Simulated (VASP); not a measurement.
A VASP 6.6.1 single-point calculation on Ca3SbN

INCAR

```
LCHARG = .FALSE.
IBRION = -1
PREC = Accurate
EDIFF = 1E-7
NELM = 86
ISMEAR = -1
ENCUT = 520
NSW = 0
SIGMA = 0.02
ISIF = 2
LREAL = .FALSE.
GGA = PS
NBANDS = 28
LWAVE = .FALSE.
LASPH = .TRUE.
```

KPOINTS

```
KPOINTS created by Atomic Simulation Environment
0
Monkhorst-Pack
4 4 4
0 0 0
```

POSCAR

```
Ca Sb N
 1.0000000000000000
     5.7248777122337380   -0.0000000000000000    0.0000000000000000
    -0.0000000000000000    5.7248777122337380    0.0000000000000000
     0.0000000000000000    0.0000000000000000    5.7248777122337380
 Ca  Sb  N
   3   1   1
Cartesian
 -0.0000000000000000  2.8624388561168690  2.8624388561168690
  2.8624388561168690 -0.0000000000000000  2.8624388561168690
  2.8624388561168690  2.8624388561168690  0.0000000000000000
  2.8624388561168690  2.8624388561168690  2.8624388561168690
  0.0000000000000000 -0.0000000000000000 -0.0000000000000000
```

The recommended PBE PAW datasets give the neutral cell 40 valence electrons.

Command

```
mpirun -np 1 vasp_std
```

OSZICAR

```
N       E                     dE             d eps       ncg     rms          rms(c)
DAV:   1     0.344049059968E+03    0.34405E+03   -0.18084E+04   224   0.124E+03
DAV:   2     0.124561353020E+02   -0.33159E+03   -0.32656E+03   244   0.357E+02
DAV:   3    -0.170792614163E+02   -0.29535E+02   -0.28919E+02   368   0.749E+01
DAV:   4    -0.198885086610E+02   -0.28092E+01   -0.27944E+01   384   0.216E+01
DAV:   5    -0.199697488737E+02   -0.81240E-01   -0.81197E-01   344   0.369E+00    0.128E+01
DAV:   6    -0.252814157981E+02   -0.53117E+01   -0.16094E+02   320   0.147E+01    0.191E+01
DAV:   7    -0.164506868006E+02    0.88307E+01   -0.18667E+01   316   0.717E+00    0.407E+00
DAV:   8    -0.165368991524E+02   -0.86212E-01   -0.24312E+00   296   0.432E+00    0.200E+00
DAV:   9    -0.165196705788E+02    0.17229E-01   -0.18581E-01   376   0.183E+00    0.523E-01
DAV:  10    -0.165209325076E+02   -0.12619E-02   -0.13900E-02   352   0.469E-01    0.221E-01
DAV:  11    -0.165218023058E+02   -0.86980E-03   -0.21490E-03   320   0.201E-01    0.953E-02
DAV:  12    -0.165219952095E+02   -0.19290E-03   -0.19704E-03   328   0.103E-01    0.796E-02
DAV:  13    -0.165219466893E+02    0.48520E-04   -0.10836E-03   312   0.539E-02    0.375E-02
DAV:  14    -0.165219276475E+02    0.19042E-04   -0.17027E-04   296   0.222E-02    0.552E-03
DAV:  15    -0.165219275388E+02    0.10869E-06   -0.37498E-06   280   0.648E-03    0.398E-03
DAV:  16    -0.165219273854E+02    0.15344E-06   -0.13412E-06   280   0.250E-03    0.381E-04
DAV:  17    -0.165219274063E+02   -0.20924E-07   -0.34066E-08   200   0.910E-04
   1 F= -.16521927E+02 E0= -.16521873E+02  d E =-.108006E-03
```

From OUTCAR

```
k-points           NKPTS =      4   k-points in BZ     NKDIM =      4   number of bands    NBANDS=     28

   NELECT =      40.0000    total number of electrons

   dimension x,y,z NGX =    48 NGY =   48 NGZ =   48
   dimension x,y,z NGXF=    96 NGYF=   96 NGZF=   96

  energy-cutoff  :      520.00
  volume of cell :      187.63
      direct lattice vectors                 reciprocal lattice vectors
     5.724877712  0.000000000  0.000000000     0.174676220  0.000000000  0.000000000
     0.000000000  5.724877712  0.000000000     0.000000000  0.174676220  0.000000000
     0.000000000  0.000000000  5.724877712     0.000000000  0.000000000  0.174676220

 k-points in reciprocal lattice and weights: KPOINTS created by Atomic Simulation Env
   0.12500000  0.12500000  0.12500000       0.125
   0.37500000  0.12500000  0.12500000       0.375
   0.37500000  0.37500000  0.12500000       0.375
   0.37500000  0.37500000  0.37500000       0.125

 E-fermi :   1.7788

 k-point     1 :       0.1250    0.1250    0.1250
  band No.  band energies     occupation
      1     -40.2048      2.00000
      2     -40.1956      2.00000
      3     -40.1956      2.00000
      4     -21.3393      2.00000
      5     -21.3258      2.00000
      6     -21.3258      2.00000
      7     -21.2952      2.00000
      8     -21.2952      2.00000
      9     -21.2894      2.00000
     10     -21.2742      2.00000
     11     -21.2578      2.00000
     12     -21.2578      2.00000
     13      -9.1154      2.00000
     14      -8.0255      2.00000
     15      -0.5548      2.00000
     16      -0.5548      2.00000
     17      -0.5093      2.00000
     18       0.9641      2.00000
     19       1.6328      1.99865
     20       1.6328      1.99865
     21       1.9108      0.00271
     22       2.6513      0.00000
     23       2.6513      0.00000
     24       2.8609      0.00000
     25       2.8609      0.00000
     26       2.8684      0.00000
     27       4.5024      0.00000
     28       4.5027      0.00000

 k-point     2 :       0.3750    0.1250    0.1250
  band No.  band energies     occupation
      1     -40.2026      2.00000
      2     -40.1980      2.00000
      3     -40.1956      2.00000
      4     -21.3374      2.00000
      5     -21.3162      2.00000
      6     -21.3108      2.00000
      7     -21.3028      2.00000
      8     -21.2973      2.00000
      9     -21.2894      2.00000
     10     -21.2857      2.00000
     11     -21.2634      2.00000
     12     -21.2581      2.00000
     13      -9.1072      2.00000
     14      -7.8412      2.00000
     15      -1.4931      2.00000
     16      -0.6398      2.00000
     17      -0.6186      2.00000
     18       0.9157      2.00000
     19       1.4362      2.00000
     20       1.5038      2.00000
     21       2.3137      0.00000
     22       2.7082      0.00000
     23       3.2088      0.00000
     24       3.2698      0.00000
     25       3.3067      0.00000
     26       3.3160      0.00000
     27       4.1669      0.00000
     28       4.4185      0.00000

 ...

  Total       -0.6899387     -0.6899387     -0.6899387      0.0000000      0.0000000     -0.0000000
  in kB       -5.8914536     -5.8914536     -5.8914536      0.0000000      0.0000000     -0.0000000
  external PRESSURE =      -5.8914536 kB  Pullay stress =       0.0000000 kB

 POSITION                                       TOTAL-FORCE (eV/Angst)
 -----------------------------------------------------------------------------------
      0.00000      2.86244      2.86244         0.000000      0.000000      0.000000
      2.86244      0.00000      2.86244         0.000000      0.000000      0.000000
      2.86244      2.86244      0.00000         0.000000      0.000000      0.000000
      2.86244      2.86244      2.86244         0.000000      0.000000      0.000000
      0.00000      0.00000      0.00000         0.000000      0.000000      0.000000
 -----------------------------------------------------------------------------------
    total drift:                                0.000000      0.000000     -0.000000

  FREE ENERGIE OF THE ION-ELECTRON SYSTEM (eV)
  ---------------------------------------------------
  free  energy   TOTEN  =       -16.5219274063 eV

  energy  without entropy=      -16.5218194008  energy(sigma->0) =      -16.52187340
```

It converged. Results: gap between bands v and c on the k mesh 0.28 eV; least direct gap on the k mesh 0.28 eV; pressure -0.6 GPa. Band v is the last that the valence electrons fill when counted band by band, and c is the next.

The shifted mesh misses Γ, so a band edge there is missed.

On sound settings PBE gives a gap of 0.00 eV on its mesh and a pressure of 0.4 GPa for the intended cell.

The run took about 31 s on one core of a shared host (Intel Xeon Platinum 8488C) and held 0.32 GiB at most.
